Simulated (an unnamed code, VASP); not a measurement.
## Li2O in two plane-wave programs

Wanted: the spread between two codes on one cell, functional and k mesh. The cell is taken from a series of VASP runs on this material, whose earlier steps may have relaxed, scaled or displaced it; both programs get it as it stands.

Main program and level: unnamed code; plane waves, with VASP 6.6.1 beside it; band structure at LDA, band structure at PBE and single point at LDA.

## Step 1: Starting point

Symmetry: Fm-3m, No. 225, cubic system. The conventional cell has a = 4.620 Å, b = 4.620 Å, c = 4.620 Å, α = 90.00°, β = 90.00°, γ = 90.00°. Nearest to O lie 8 Li at 2.00 Å. Nearest to Li lie 4 O at 2.00 Å. Farther neighbours and most contacts between anions are not listed.

## Step 2: VASP: band structure, LDA

Levels along a path test the potential and the projectors away from the mesh points.

Lines of VASP's logs that name or quote its potential files are left out.

Contents of INCAR:

```
SYSTEM = Li2O
PREC = Accurate
ENCUT = 580
EDIFF = 1E-06
NELM = 100
ISMEAR = 0
SIGMA = 0.03
LREAL = .FALSE.
ALGO = Normal
GGA = CA
NBANDS = 19
LORBIT = 11
LWAVE = .FALSE.
LCHARG = .FALSE.
KPAR = 4
LASPH = .TRUE.
```

Contents of POSCAR:

```
Li2O
1.0
    0.0000000000      2.3100000000      2.3100000000
    2.3100000000      0.0000000000      2.3100000000
    2.3100000000      2.3100000000      0.0000000000
O Li
1 2
Direct
    0.0000000000      0.0000000000      0.0000000000
    0.7500000000      0.7500000000      0.7500000000
    0.2500000000      0.2500000000      0.2500000000
```

Contents of KPOINTS:

```
Automatic mesh
0
Gamma
8 8 8
0 0 0
```

Contents of KPOINTS_OPT:

```
Line mode
10
Line-mode
Reciprocal
  0.00000000   0.00000000   0.00000000 GAMMA
  0.50000000   0.00000000   0.50000000 X

  0.50000000   0.00000000   0.50000000 X
  0.50000000   0.25000000   0.75000000 W

  0.50000000   0.25000000   0.75000000 W
  0.37500000   0.37500000   0.75000000 K

  0.37500000   0.37500000   0.75000000 K
  0.00000000   0.00000000   0.00000000 GAMMA

  0.00000000   0.00000000   0.00000000 GAMMA
  0.50000000   0.50000000   0.50000000 L

  0.50000000   0.50000000   0.50000000 L
  0.62500000   0.25000000   0.62500000 U

  0.62500000   0.25000000   0.62500000 U
  0.50000000   0.25000000   0.75000000 W

  0.50000000   0.25000000   0.75000000 W
  0.50000000   0.50000000   0.50000000 L

  0.50000000   0.50000000   0.50000000 L
  0.37500000   0.37500000   0.75000000 K

  0.62500000   0.25000000   0.62500000 U
  0.50000000   0.00000000   0.50000000 X
```

PAW data sets: O and Li_sv (LDA family, release 64).

Launch:

```bash
mpirun -np 4 vasp_std
```

Numbers of over 12 decimals in the logs are rounded to 6 here.

What it wrote:

```text
[banner, memory and clock lines left out]
running    4 mpi-ranks, on    1 nodes
 distrk:  each k-point on    1 cores,    4 groups
 distr:  one band on    1 cores,    1 groups

 POSCAR found type information on POSCAR O Li
 POSCAR found :  2 types and       3 ions
 LDA part: xc-table for (Slater(with rela. corr.)+CA(PZ))
 , standard interpolation
 POSCAR, INCAR and KPOINTS ok, starting setup
 FFT: planning ... GRIDC
 FFT: planning ... GRID_SOFT
 FFT: planning ... GRID
 WAVECAR not read
 entering main loop
       N       E                     dE             d eps       ncg     rms          rms(c)
DAV:   1     0.545921752377E+02    0.54592E+02   -0.55827E+03  1102   0.725E+02
DAV:   2    -0.122960779111E+02   -0.66888E+02   -0.63565E+02  1372   0.192E+02
DAV:   3    -0.173121681186E+02   -0.50161E+01   -0.49396E+01  1720   0.385E+01
DAV:   4    -0.174459128219E+02   -0.13374E+00   -0.13366E+00  1329   0.664E+00
DAV:   5    -0.174469318516E+02   -0.10190E-02   -0.10190E-02  1370   0.513E-01    0.722E+00
DAV:   6    -0.158056408086E+02    0.16413E+01   -0.65083E+00  1215   0.102E+01    0.288E+00
DAV:   7    -0.157398729297E+02    0.65768E-01   -0.18345E-01  1340   0.210E+00    0.145E+00
DAV:   8    -0.157129340056E+02    0.26939E-01   -0.89692E-02  1418   0.177E+00    0.495E-01
DAV:   9    -0.157102044227E+02    0.27296E-02   -0.37979E-03  1337   0.414E-01    0.171E-01
DAV:  10    -0.157100436035E+02    0.16082E-03   -0.56583E-04  1393   0.162E-01    0.353E-02
DAV:  11    -0.157100246950E+02    0.18909E-04   -0.60425E-05  1313   0.544E-02    0.931E-03
DAV:  12    -0.157100263983E+02   -0.17033E-05   -0.65423E-06  1776   0.174E-02    0.122E-02
DAV:  13    -0.157100247300E+02    0.16683E-05   -0.42486E-06  1213   0.134E-02    0.134E-03
DAV:  14    -0.157100247270E+02    0.30235E-08   -0.12109E-07   692   0.232E-03
   1 F= -.15710025E+02 E0= -.15710025E+02  d E =-.489318E-17
 Start KPOINTS_OPT (optional k-point list driver)
k-point batch [1-29\100]
       N       E                     dE             ncg
DAV:   1    -0.359625959229E+04   -0.17318E+05     1110
DAV:   2    -0.538049464414E+04   -0.17842E+04     1425
DAV:   3    -0.552511012814E+04   -0.14462E+03     1684
DAV:   4    -0.552873442428E+04   -0.36243E+01     1326
DAV:   5    -0.552877410947E+04   -0.39685E-01     1399
DAV:   6    -0.552877466394E+04   -0.55447E-03     1321
DAV:   7    -0.552877467030E+04   -0.63633E-05     1237
DAV:   8    -0.552877467042E+04   -0.11497E-06      866
[...]
k-point batch [88-100\100]
       N       E                     dE             ncg
DAV:   1     0.671969280062E+04   -0.94472E+04      494
DAV:   2     0.593718560231E+04   -0.78251E+03      655
DAV:   3     0.586861630709E+04   -0.68569E+02      760
DAV:   4     0.586713357764E+04   -0.14827E+01      593
DAV:   5     0.586711666640E+04   -0.16911E-01      614
DAV:   6     0.586711641908E+04   -0.24732E-03      617
DAV:   7     0.586711641540E+04   -0.36868E-05      590
DAV:   8     0.586711641533E+04   -0.64854E-07      395
```

Hardware: 4 MPI ranks of AMD EPYC 7R43 (Zen 3), shared host.

OUTCAR, selected parts (step 2):

```text
ion  position               nearest neighbor table
   1  0.000  0.000  0.000-   2 2.00   2 2.00   2 2.00   2 2.00   3 2.00   3 2.00   3 2.00   3 2.00

  LATTYP: Found a face centered cubic cell.
 ALAT       =     4.6200000000

 Subroutine GETGRP returns: Found 48 space group operations
 (whereof 48 operations were pure point group operations)

The static configuration has the point symmetry O_h .

 Found     29 irreducible k-points:

   k-points           NKPTS =     29   k-points in BZ     NKDIM =     29   number of bands    NBANDS=     19

   dimension x,y,z NGX =    28 NGY =   28 NGZ =   28
   dimension x,y,z NGXF=    56 NGYF=   56 NGZF=   56

   ENCUT  =  580.0 eV  42.63 Ry    6.53 a.u.   6.42  6.42  6.42*2*pi/ulx,y,z

   NELECT =      12.0000    total number of electrons

 k-points in reciprocal lattice and weights: Automatic mesh
   0.00000000  0.00000000  0.00000000       0.002
   0.12500000  0.00000000  0.00000000       0.016
   0.25000000  0.00000000  0.00000000       0.016
   0.37500000  0.00000000  0.00000000       0.016
   0.50000000  0.00000000  0.00000000       0.008
   0.12500000  0.12500000  0.00000000       0.012
   0.25000000  0.12500000  0.00000000       0.047
   0.37500000  0.12500000  0.00000000       0.047
   0.50000000  0.12500000  0.00000000       0.047
[...]
-0.37500000  0.50000000  0.12500000       0.023
  -0.25000000  0.50000000  0.25000000       0.012

 average (electrostatic) potential at core
       1 -72.1056       2 -63.3327       3 -63.3327

 E-fermi :   1.3112

 k-point     1 :       0.0000    0.0000    0.0000
  band No.  band energies     occupation
    ...
      2     -40.3790      2.00000
      3     -13.9582      2.00000
      4       1.1452      2.00000
      5       1.1452      2.00000
      6       1.1452      2.00000
      7       6.3987      0.00000
      8      12.7281      0.00000
      9      12.7281      0.00000
     10      12.7281      0.00000
     11      19.8627      0.00000
    ...

 k-point     2 :       0.1250    0.0000    0.0000
  band No.  band energies     occupation
    ...
      2     -40.3915      2.00000
      3     -13.9288      2.00000
      4       0.6286      2.00000
      5       1.0701      2.00000
      6       1.0701      2.00000
      7       6.8005      0.00000
      8      12.7725      0.00000
      9      12.9476      0.00000
     10      12.9476      0.00000
     11      18.5283      0.00000
    ...

 k-point     3 :       0.2500    0.0000    0.0000
  band No.  band energies     occupation
    ...
      2     -40.4263      2.00000
      3     -13.8540      2.00000
      4      -0.4258      2.00000
      5       0.9003      2.00000
      6       0.9003      2.00000
      7       7.7671      0.00000
      8      12.6138      0.00000
      9      13.2253      0.00000
     10      13.2253      0.00000
     11      17.6517      0.00000
    ...

  Total       -1.0522125     -1.0522125     -1.0522125     -0.0000000     -0.0000000     -0.0000000
  in kB      -68.3829900    -68.3829900    -68.3829900     -0.0000000     -0.0000000     -0.0000000
  external PRESSURE =     -68.3829900 kB  Pullay stress =       0.0000000 kB

  energy-cutoff  :      580.00
  volume of cell :       24.65
      direct lattice vectors                 reciprocal lattice vectors
     0.000000000  2.310000000  2.310000000    -0.216450216  0.216450216  0.216450216
     2.310000000  0.000000000  2.310000000     0.216450216 -0.216450216  0.216450216
     2.310000000  2.310000000  0.000000000     0.216450216  0.216450216 -0.216450216

 POSITION                                       TOTAL-FORCE (eV/Angst)
 -----------------------------------------------------------------------------------
      0.00000      0.00000      0.00000        -0.000000      0.000000     -0.000000
      3.46500      3.46500      3.46500        -0.000000     -0.000000     -0.000000
      1.15500      1.15500      1.15500         0.000000     -0.000000      0.000000
 -----------------------------------------------------------------------------------
    total drift:                                0.000000      0.000000      0.000000

  FREE ENERGIE OF THE ION-ELECTRON SYSTEM (eV)
  ---------------------------------------------------
  free  energy   TOTEN  =       -15.7100247270 eV

  energy  without entropy=      -15.7100247270  energy(sigma->0) =      -15.71002473

 total charge
# of ion       s       p       d       tot
------------------------------------------
    1        1.520   3.477   0.000   4.996
    2        2.035   0.106   0.000   2.141
    3        2.035   0.106   0.000   2.141
--------------------------------------------------
tot          5.589   3.689   0.000   9.278

[... 3 further parts left out ...]
```

The run ends at a pressure of -6.84 GPa.

## Step 3: unnamed code: band structure, LDA

The unnamed code runs on its default PAW (the set named soft_2) files.

The same cell, functional (in two slightly different forms), mesh and smearing now go to the unnamed code, which takes its cutoff from its data sets.

Contents of input.yaml:

```yaml
crystal:
  lattice:
    - [0.0, 2.31, 2.31]
    - [2.31, 0.0, 2.31]
    - [2.31, 2.31, 0.0]
  atoms:
    - { symbol: O, position: [0.0, 0.0, 0.0] }
    - { symbol: Li, position: [0.75, 0.75, 0.75] }
    - { symbol: Li, position: [0.25, 0.25, 0.25] }
hamiltonian:
  xc: lda
  pseudopotentials: { kind: paw }
kpoints:
  mp_grid: { grid: [8, 8, 8] }
  band_path:
    path:
      - [0.0, 0.0, 0.0]
      - [0.16667, 0.0, 0.16667]
      - [0.33333, 0.0, 0.33333]
      - [0.5, 0.0, 0.5]
      - [0.5, 0.08333, 0.58333]
      - [0.5, 0.19444, 0.69444]
      - [0.5, 0.25, 0.75]
      - [0.45833, 0.29167, 0.75]
      - [0.40278, 0.34722, 0.75]
      - [0.375, 0.375, 0.75]
      - [0.20833, 0.20833, 0.41667]
      - [0.08333, 0.08333, 0.16667]
      - [0.0, 0.0, 0.0]
      - [0.22222, 0.22222, 0.22222]
      - [0.38889, 0.38889, 0.38889]
      - [0.51389, 0.47222, 0.51389]
      - [0.55556, 0.38889, 0.55556]
      - [0.61111, 0.27778, 0.61111]
      - [0.61111, 0.25, 0.63889]
      - [0.56944, 0.25, 0.68056]
      - [0.51389, 0.25, 0.73611]
      - [0.5, 0.27778, 0.72222]
      - [0.5, 0.38889, 0.61111]
      - [0.5, 0.47222, 0.52778]
      - [0.48611, 0.48611, 0.52778]
      - [0.43056, 0.43056, 0.63889]
      - [0.38889, 0.38889, 0.72222]
      - [0.59722, 0.19444, 0.59722]
      - [0.55556, 0.11111, 0.55556]
      - [0.5, 0.0, 0.5]
    npoints: 1
scf:
  occupations: { method: gaussian, width: 0.03 }
  n_extra_bands: 7
output:
  forces: true
  stress: true
  eigenvalues: true
```

Launch:

```bash
dft run input.yaml --threads 2 --pin off --max-ram 4608MiB --backend cpu --events-out ev --progress --plain --runs-dir out
```

What it wrote:

```text
scf.n_extra_bands = 7 over 6 filled bands (N_el = 12.0): the run solves 13 bands
Engine: dft, aarch64-unknown-linux-gnu
Pseudopotentials: kind: paw
Pseudopotential: O, paw, valence charge 6, recommended cutoff 420 eV (normal), O.paw
Pseudopotential: Li, paw, valence charge 3, recommended cutoff 420 eV (normal), Li.paw
Functional definition: SPW92
  exchange = slater_x
  correlation = pw_c
Crystal: 3 atoms, lattice volume = 24.653 Å³
Basis set: ecut = 420 eV, 531 PW (Γ)
Bands: 13, of which v1, the nominal top of the filled ones, is band 6 counted from 1 (5 counted from 0)
Symmetry: 48 space group operations
Space group: Fm-3m (ITA 225), of the structure as read, at distance tolerance 2.9e-5 Å
k-points: 29 of 512
Non-local potential: O, projectors of the file, l = 0: 2, l = 1: 2, l = 2: 1
Non-local potential: Li, projectors of the file, l = 0: 3, l = 1: 2, l = 2: 1
PAW form: soft (Blöchl's): semilocal exchange-correlation on the pseudo side does not see the compensation charge
PAW frozen core: O, regenerated for the run's functional, and the local potential with it (the file was generated under x = pbe(κ = 0.804, μ = 0.219515), c = pbe(β = 0.066725))
PAW one-centre angular grid: O, 110 points (default); XC on 64 Gauss nodes
PAW one-centre angular grid: Li, 110 points (default); XC on 64 Gauss nodes
Initial density: superposition of atomic densities (neutral atoms: chi_scale 0, normalization atom), corrected by the library's trained network
Initial wavefunctions: pseudopotential atomic-orbital guess
Functional: x = slater, c = lda
SCF iter   1: F=—  HF=-961.901958 eV  |F-HF|=—  |Δ(HF+E_count)|=         —  Δρ=1.60e-2  dr2=5.54e-2  ethr=1.77e-3  ⟨swp⟩=4.3  Hψ=1883  notcnv=0  defer=3
preconditioner: auto → none  [insulator: Δε(μ)=4.573 eV  Ē_g=18.884 eV  σ=0.030 eV  W_gap=1.00  n_scr=8 (ndim 8)  ℏωp=21.2 eV  f_vac=0.000  D(μ)=0.00/eV (n_scr^D=0)  ε∞_Penn≈2.3]
SCF iter   2: F=—  HF=-961.881151 eV  |F-HF|=—  |Δ(HF+E_count)|=   2.08e-2  Δρ=5.89e-3  dr2=8.38e-3  ethr=4.62e-4  ⟨swp⟩=2.0  Hψ=728  notcnv=0  defer=49
SCF iter   3: F=—  HF=-961.877491 eV  |F-HF|=—  |Δ(HF+E_count)|=   3.66e-3  Δρ=6.02e-4  dr2=5.48e-5  ethr=6.98e-5  ⟨swp⟩=3.0  Hψ=622  notcnv=0  defer=55
SCF iter   4: F=—  HF=-961.877477 eV  |F-HF|=—  |Δ(HF+E_count)|=   1.42e-5  Δρ=3.58e-5  dr2=2.34e-7  ethr=4.56e-7  ⟨swp⟩=1.2  Hψ=342  notcnv=0  defer=55
iter 5 did not close the SCF: its close was put off for the readings that it lacked (scf_convergence_deferred on its scf_iter line)
SCF iter   5: F=-961.877477 eV  HF=-961.877477 eV  |F-HF|=4.00e-9  |Δ(HF+E_count)|=   1.06e-8  Δρ=8.65e-6  dr2=8.10e-9  ethr=1.95e-9  ⟨swp⟩=2.2  Hψ=425  notcnv=0  defer=55
SCF iter   6: F=-961.877477 eV  HF=-961.877477 eV  |F-HF|=1.72e-11  |Δ(HF+E_count)|=  1.93e-10  Δρ=5.49e-7  dr2=5.45e-11  ethr=6.75e-11  ⟨swp⟩=5.0  Hψ=1434  notcnv=0
SCF 1 converged in 6 iterations: F = -961.877477 eV  dr2 = 5.45e-11
  greatest PAW one-centre occupation: 1.000 electrons in one spin orbital (limit 2), on the Li atom at site 2 (counted from 0), in its partial waves of l = 0
NSCF: frozen V_eff on 30 k-points
SCF converged after 6 iterations
Free energy (F): -961.877477 eV
Harris-Foulkes:  -961.877477 eV  (|F-HF|=1.72e-11)
Internal energy: -961.877477 eV  (E = F + TS)
E sigma→0 (E₀):  -961.877477 eV
Fermi energy:    4.955422 eV
--- Per-component energies (eV) ---
  E_band       = -173.262842
  E_kinetic    = 220.981099
  E_local      = -566.556540  (includes V_loc(G=0)·N_el)
  E_nonlocal   = -15.766324
  E_hartree    = 185.649992
  E_xc         = -95.644215
  E_vxc        = -123.427796  (∫ρ·V_xc dr)
  E_paw        = -184.258011  (= ΣΔE_a)
  E_vpaw       = -59.796039  (= ΣTr[D̂ρ^β])
  E_aug_tail   = 0.002667  (compensation charges beyond the density's cutoff)
  E_ewald      = -506.383066
  E_core_change = 0.096921  (= ΣΔE_core)
  E_smearing   = -0.000000  (= −TS)
  E_closure    = -0.000000  (closes the sum)
  Σ components = -961.877477   (vs F -961.877477, Δ=0.00e0)
--- Forces (eV/Å), atoms counted from 1 ---
  atom   1  O     -0.00000000     0.00000000     0.00000000
  atom   2  Li    -0.00000000    -0.00000000     0.00000000
  atom   3  Li    -0.00000000     0.00000000     0.00000000
  max |Σ_I F_I| component: 4.63e-17 eV/Å
--- Stress (GPa, compression-positive) ---
       -6.631745      -0.000000      -0.000000
        0.000000      -6.631745       0.000000
       -0.000000      -0.000000      -6.631745
  P = ⅓ Tr σ = -6.6317 GPa (-66.317 kbar)
--- Band table (eV; the first three rows and the last of 29) ---
  k-point 0: bands = [... 2 lower, -12.5575, 2.5497, 2.5497, 2.5497, 7.7907, 14.1535, 14.1535, 14.1535, ... 3 higher]
  k-point 1: bands = [... 2 lower, -12.5288, 2.0345, 2.4763, 2.4763, 8.1948, 14.1941, 14.3722, 14.3722, ... 3 higher]
  k-point 2: bands = [... 2 lower, -12.4557, 0.9816, 2.3070, 2.3070, 9.1651, 14.0270, 14.6491, 14.6491, ... 3 higher]
  k-point 28: bands = [... 2 lower, -12.2873, 0.6707, 1.0463, 1.0463, 9.5860, 12.7317, 16.4400, 16.4400, ... 3 higher]
```

The job ended after 1.1 s (2 threads of Arm Neoverse N1, shared host; peak memory 0.25 GiB).

## Step 4: Side by side

Known differences besides the potentials themselves: the two LDA forms differ slightly; the cutoff is 420 eV in the unnamed code and 580 eV in VASP; VASP's log shows a relativistic correction to its local exchange, the unnamed code's none. Total energies have different zeros and are not compared.

Compared:

```
                                        quantity  unnamed  VASP  difference
                                  pressure (GPa)   -6.63  -6.84       +0.21
pressure without the unnamed code's Pulay correction (GPa)   -7.32  -6.84       -0.48
                   gap over the path points (eV)   4.811  4.795      +0.016
```

Levels at points of the path, from each program's valence-band top (eV; 3 filled, then empty):

```csv
k (reciprocal lattice),unnamed code,VASP
0.000 0.000 0.000,0.00 0.00 0.00 5.24 11.60 11.60,0.00 0.00 0.00 5.25 11.58 11.58
0.167 0.000 0.167,-0.62 -0.40 -0.40 5.90 11.89 11.89,-0.62 -0.40 -0.40 5.91 11.88 11.88
0.333 0.000 0.333,-1.37 -1.10 -1.10 5.57 12.71 12.71,-1.37 -1.11 -1.11 5.56 12.70 12.70
0.500 0.000 0.500,-1.59 -1.42 -1.42 4.81 13.25 13.25,-1.59 -1.43 -1.43 4.79 13.24 13.24
0.500 0.083 0.583,-1.58 -1.55 -1.43 5.24 12.55 13.34,-1.58 -1.55 -1.44 5.23 12.54 13.33
0.500 0.194 0.694,-1.83 -1.53 -1.48 6.65 10.64 13.67,-1.84 -1.53 -1.48 6.64 10.64 13.67
0.500 0.250 0.750,-1.88 -1.50 -1.50 7.04 10.18 13.89,-1.89 -1.50 -1.50 7.02 10.17 13.89
0.458 0.292 0.750,-1.94 -1.52 -1.38 6.86 10.45 13.65,-1.95 -1.52 -1.38 6.84 10.45 13.65
0.403 0.347 0.750,-2.05 -1.52 -1.16 6.46 11.21 13.16,-2.05 -1.52 -1.16 6.45 11.21 13.15
0.375 0.375 0.750,-2.06 -1.52 -1.12 6.40 11.39 13.03,-2.07 -1.52 -1.12 6.39 11.39 13.02
```

Among the levels compared at these points, filled levels agree within 7 meV and empty ones within 21 meV. The unnamed code's pressure holds a Pulay correction of 0.69 GPa; VASP's holds none.

## Step 5: Further runs

Further runs change the set-up of one program: the unnamed code's method, potentials or start, or VASP's data sets, cutoff or form of LDA. The table gives the unnamed code less VASP for each quantity, since a change that brings one quantity closer may part another.

```csv
run,pressure (GPa),gap over the path points (eV)
as above,0.21,0.016
The unnamed code's all-electron LAPW method,0.28,0.014
```

The further unnamed-code run took 5.6 s on 2 threads of Arm Neoverse N1, shared host.

## Step 6: unnamed code: band structure, PBE

Levels along a path test the potential and the projectors away from the mesh points.

The cell is taken from a series of VASP runs on this material, whose earlier steps may have relaxed, scaled or displaced it; both programs get it as it stands.

input.yaml: that of step 3 with these lines changed.

```diff
@@ -10,3 +10,3 @@
 hamiltonian:
-  xc: lda
+  xc: pbe
   pseudopotentials: { kind: paw }
```

What it wrote:

```text
[...]
Crystal: 3 atoms, lattice volume = 24.653 Å³
Basis set: ecut = 420 eV, 531 PW (Γ), exchange–correlation on 48×48×48 points (8 copies of the dense FFT grid, shifted against one another)
Bands: 13, of which v1, the nominal top of the filled ones, is band 6 counted from 1 (5 counted from 0)
Symmetry: 48 space group operations
[...]
k-points: 29 of 512
[...]
k-point 0: bands = [... 2 lower, -12.5132, 2.9282, 2.9282, 2.9282, 8.1925, 14.8707, 14.8707, 14.8707, ... 3 higher]
  k-point 1: bands = [... 2 lower, -12.4834, 2.4184, 2.8572, 2.8572, 8.6109, 14.8871, 15.0855, 15.0855, ... 3 higher]
  k-point 2: bands = [... 2 lower, -12.4077, 1.3785, 2.6938, 2.6938, 9.6114, 14.6575, 15.3451, 15.3451, ... 3 higher]
  k-point 28: bands = [... 2 lower, -12.2324, 1.1118, 1.4417, 1.4417, 10.1097, 13.3567, 17.0325, 17.0325, ... 3 higher]
[key lines of the parts left out:]
SCF converged after 6 iterations
Free energy (F): -979.862693 eV
Fermi energy:    5.423962 eV
P = ⅓ Tr σ = 0.3187 GPa (3.187 kbar)
```

Elapsed: 1.2 s, on 2 threads; peak memory 0.26 GiB; 1.9 s of CPU time.

[end of part 1 of 2]

[Lines on the potential files, build, host, timing and source positions are cut from VASP's logs without a mark.]

[Logs are printed without paths, hosts, clocks, repeated set-up lines and the standing remarks that a program may print on its own settings, such as how far it seeks lower states.]

[Hosts, paths, dates, database ids (printed as entryN), source tags and the programs' standing remarks are cut or masked in the printed files.]
